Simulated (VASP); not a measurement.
# HBr in VASP: notebook, part 2 of 2

VASP 6.6.1. The steps go on from the part before.

## (4) Single point, PBEsol

INCAR

```
SYSTEM = HBr
  PREC = Accurate
  ENCUT = 400
  EDIFF = 1E-6
  ISMEAR = -1
  SIGMA = 0.002
  LREAL = .FALSE.
  LASPH = .TRUE.
  NELM = 120
  ALGO = Normal
  ISIF = 2
  LWAVE = .FALSE.
  LCHARG = .FALSE.
  GGA = PS
  NBANDS = 66
  GGA_COMPAT = .FALSE.
  NELMDL = -8
```

KPOINTS

```
Automatic mesh
0
G
  1 2 1
  0 0 0
```

POSCAR

```
HBr
1.0
    7.9162890000      0.0000000000      0.0000000000
    0.0000000000      6.0630000000      0.0000000000
    0.0000000000      0.0000000000     22.8942200000
H Br
12 12
Direct
    0.0000000000      0.0000000000      0.0436791470
    0.6507089370      0.6219198417      0.0309554115
    0.1344822050      0.6641431635      0.0448060690
    0.4999943787      0.0000000000      0.0436791470
    0.5014723439      0.0798779482      0.3160841470
    0.1740335655      0.4381659245      0.2513822266
    0.4718625103      0.6613392710      0.2205185414
    0.9446092734     -0.0040244104      0.2358018749
    1.1154847934      0.0938809170      0.4132658811
    0.6059657499      0.6654461488      0.4245438368
    0.1602013267      0.4388256639      0.4235217448
    0.5352002687     -0.0325746330      0.4458243172
    0.1267007811      0.0134916708      0.0851306574
    0.4999943787      0.5000000000      0.0436791470
    0.0000000000      0.5000000000      0.0436791470
    0.6342997331     -0.0069107702      0.0904769850
    0.8410506489     -0.0120072571      0.2895097540
    1.0625938492      0.5183737424      0.2083538989
    0.5415542560      0.4668810820      0.1977136587
    0.3220195726     -0.0336137226      0.3031332799
    0.2018875258      0.0539666832      0.4676333153
    0.5573823795      0.5198416625      0.3754877869
    1.0645644695      0.5120402441      0.3741992520
    0.6992923073      0.0191324427      0.4736129905
```

Potentials or basis: VASP PAW PBE potentials, release 64 (H, Br).

The run is started by

```bash
$ cat potpaw_PBE.64/H/POTCAR potpaw_PBE.64/Br/POTCAR > POTCAR
$ mpirun -np 1 vasp_std > vasp.out
```

OUTCAR:

```text
SYSTEM = HBr
   PREC = Accurate
   ENCUT = 400
   EDIFF = 1E-6
   ISMEAR = -1
   LREAL = .FALSE.
   LASPH = .TRUE.
   NELM = 120
   ISIF = 2
   GGA = PS
   NELMDL = -8

 ion  position               nearest neighbor table
   1  0.000  0.000  0.044-  13 1.38
   2  0.651  0.622  0.031-  14 1.43
   3  0.134  0.664  0.045-  15 1.46
   4  0.500  0.000  0.044-  16 1.51
   5  0.501  0.080  0.316-  20 1.61
   6  0.174  0.438  0.251-  18 1.41
[... 16 lines left out ...]
  23  0.065  0.512  0.374-  11 1.43
  24  0.699  0.019  0.474-  12 1.48

  LATTYP: Found a simple orthorhombic cell.
 ALAT       =     6.0630000000
 B/A-ratio  =     1.3056719446
 C/A-ratio  =     3.7760547584

  Lattice vectors:

 A1 = (   0.0000000000,  -6.0630000000,   0.0000000000)
 A2 = (   7.9162890000,   0.0000000000,   0.0000000000)
 A3 = (   0.0000000000,   0.0000000000,  22.8942200000)

Analysis of symmetry for initial positions (statically):
=====================================================================
 Subroutine PRICEL returns:
 Original cell was already a primitive cell.

 Routine SETGRP: Setting up the symmetry group for a
 simple orthorhombic supercell.

 Subroutine GETGRP returns: Found  1 space group operations
 (whereof  1 operations were pure point group operations)
 out of a pool of  8 trial point group operations.

The static configuration has the point symmetry C_1 .

Analysis of symmetry for dynamics (positions and initial velocities):
=====================================================================
 Subroutine PRICEL returns:
 Original cell was already a primitive cell.

 Routine SETGRP: Setting up the symmetry group for a
 simple orthorhombic supercell.

 Subroutine GETGRP returns: Found  1 space group operations
 (whereof  1 operations were pure point group operations)
 out of a pool of  8 trial point group operations.

[... 149 lines left out ...]
   IVDW    =     0    specifies the selected vdW correction
   LEPSILON=     F    determine dielectric tensor
   LRPA    =     F    only Hartree local field effects (RPA)
 non-spin polarized calculation
  energy-cutoff  :      400.00
  volume of cell :     1098.84
 maximum number of plane-waves:     20029
 NGX is ok and might be reduce to    50
   NGX = 25   NGY = 19   NGZ = 75

 number of electron      95.9999991 magnetization

 Free energy of the ion-electron system (eV)
  ---------------------------------------------------
  ext. energy  EPLUGINS =         0.00000000
  ---------------------------------------------------
  free energy    TOTEN  =       -63.97045062 eV

  energy without entropy =      -63.97045062  energy(sigma->0) =      -63.97045062

 E-fermi :  -3.6941     XC(G=0):  -4.1166

 val. band max:       -3.7918507120   @ k =   0.0000   0.0000   0.0000
 cond. band min:      -0.6218803602   @ k =   0.0000   0.0000   0.0000
 fundamental gap:      3.1699703518
 Fermi energy:        -3.6940715581

 k-point     1 :       0.0000    0.0000    0.0000
  band No.  band energies     occupation
      1     -18.7678      2.00000
      2     -18.4809      2.00000
      3     -18.2397      2.00000
      4     -18.2228      2.00000
      5     -18.0756      2.00000
      6     -17.9009      2.00000
[... 52 lines left out ...]
     59       1.6340      0.00000
     60       1.8369      0.00000

 k-point     2 :       0.0000    0.5000    0.0000
  band No.  band energies     occupation
      1     -18.6490      2.00000
      2     -18.4395      2.00000
      3     -18.2248      2.00000
      4     -18.0569      2.00000
      5     -18.0230      2.00000
      6     -17.9512      2.00000
[... 52 lines left out ...]
     59       1.7826      0.00000
     60       2.0750      0.00000
 [bands above 60 left out]

------------------------ aborting loop because EDIFF is reached ----------------------------------------

  FORCE on cell =-STRESS in cart. coord.  units (eV):
  Direction    XX          YY          ZZ          XY          YZ          ZX
  --------------------------------------------------------------------------------------
  -------------------------------------------------------------------------------------
  Total        4.3573546      4.8607631     -0.3626872     -3.2193619     -1.1744093      0.4157534
  in kB        6.3532863      7.0872864     -0.5288198     -4.6940242     -1.7123597      0.6061935
  external PRESSURE =       4.3039176 kB  Pullay stress =       0.0000000 kB

 VOLUME and BASIS-vectors are now :
 -----------------------------------------------------------------------------
  energy-cutoff  :      400.00
  volume of cell :     1098.84
      direct lattice vectors                 reciprocal lattice vectors
     7.916289000  0.000000000  0.000000000     0.126321816  0.000000000  0.000000000
     0.000000000  6.063000000  0.000000000     0.000000000  0.164934851  0.000000000
     0.000000000  0.000000000 22.894220000     0.000000000  0.000000000  0.043679147

 POSITION                                       TOTAL-FORCE (eV/Angst)
 -----------------------------------------------------------------------------------
      0.00000      0.00000      1.00000        -0.999393     -0.019022     -0.900539
      5.15120      3.77070      0.70870         0.034564      0.006509      0.024053
      1.06460      4.02670      1.02580        -0.192875     -0.095453      0.096314
      3.95810      0.00000      1.00000         1.100793     -0.005967      1.100681
      3.96980      0.48430      7.23650        -2.341330     -1.056350     -0.553080
      1.37770      2.65660      5.75520         0.453908     -0.260557      0.548493
[... 16 lines left out ...]
      0.51111      3.10450      8.56700        -0.290188      0.117227     -0.233714
      5.53580      0.11600     10.84300        -0.844852     -0.410009     -0.369528
 -----------------------------------------------------------------------------------
    total drift:                                0.001102      0.000564      0.001644

  FREE ENERGIE OF THE ION-ELECTRON SYSTEM (eV)
  ---------------------------------------------------
  free  energy   TOTEN  =       -63.9704506249 eV

  energy  without entropy=      -63.9704506249  energy(sigma->0) =      -63.97045062
```

stdout:

```text
POSCAR found type information on POSCAR H Br
 POSCAR found :  2 types and      24 ions
 scaLAPACK will be used
 -----------------------------------------------------------------------------
|                                                                             |
|                                                                             |
|     You have a (more or less) 'large supercell' and for larger cells it     |
|     might be more efficient to use real-space projection operators.         |
|     Therefore, try LREAL= Auto in the INCAR file.                           |
|     Mind: For very accurate calculation, you might also keep the            |
|     reciprocal projection scheme (i.e. LREAL=.FALSE.).                      |
|                                                                             |
 -----------------------------------------------------------------------------

 -----------------------------------------------------------------------------
|                                                                             |
|                                                                             |
|     You enforced a specific xc type in the INCAR file but a different       |
|     I HOPE YOU KNOW WHAT YOU ARE DOING!                                     |
|                                                                             |
 -----------------------------------------------------------------------------

 LDA part: xc-table for (Slater+PW92), standard interpolation
 POSCAR, INCAR and KPOINTS ok, starting setup
 FFT: planning ... GRIDC
 FFT: planning ... GRID_SOFT
 FFT: planning ... GRID
 WAVECAR not read
 entering main loop
```

It took 5.3 min on 1 thread of Intel Xeon (Emerald Rapids), shared host; peak memory 0.66 GiB.

What came out:

```
Free energy            : -63.9705 eV
Largest force          : 2.701 eV/Å
Band gap on the k mesh : 3.17 eV
```

Forces in eV/Å, atoms in the order of the input:
```
H   -0.999 -0.019 -0.901
H    0.035  0.007  0.024
H   -0.193 -0.095  0.096
H    1.101 -0.006  1.101
H   -2.341 -1.056 -0.553
H    0.454 -0.261  0.548
H   -0.368  0.835  0.421
H   -0.530  0.005  0.741
H    0.004 -0.086 -0.099
H    0.005 -0.507 -0.483
H    0.218 -0.001  0.205
H    0.688  0.386  0.412
Br   1.372 -0.014  1.129
Br  -0.342 -0.149 -0.490
Br  -0.211  0.158 -0.340
Br  -0.794  0.145 -0.832
Br   0.429 -0.003 -0.773
Br  -0.436  0.218 -0.500
Br   0.412 -0.833 -0.197
Br   2.392  1.168  0.458
Br   0.081  0.007  0.147
Br   0.160  0.395  0.489
Br  -0.290  0.117 -0.234
Br  -0.845 -0.410 -0.370
```

Caveat: the k points lie up to 0.79 Å⁻¹ apart; the atoms stand as in a frame of molecular dynamics; there is no dipole correction, which matters where the two faces differ; the PAW data sets were made with another functional, which shifts forces and pressure a little.

## (5) Overview

```csv
cell,gap on the mesh (eV),largest force (eV/Å)
"as given, atomic positions A",2.85,2.25
"as given, atomic positions B",3.05,1.99
"as given, atomic positions C",3.17,2.70
```

Alike in all rows: task single point; level PBEsol; potentials or basis VASP PAW PBE potentials, release 64 (H, Br); no spin polarisation; k mesh 1 × 2 × 1; cutoff (eV) 400; smearing fermi-dirac 0.002 eV.

Caveats: all runs use coarse meshes; the atoms stand as in a frame of molecular dynamics; there is no dipole correction, which matters where the two faces differ; the PAW data sets were made with another functional, which shifts forces and pressure a little.

Absolute energies hang on the potentials; compare differences alone.
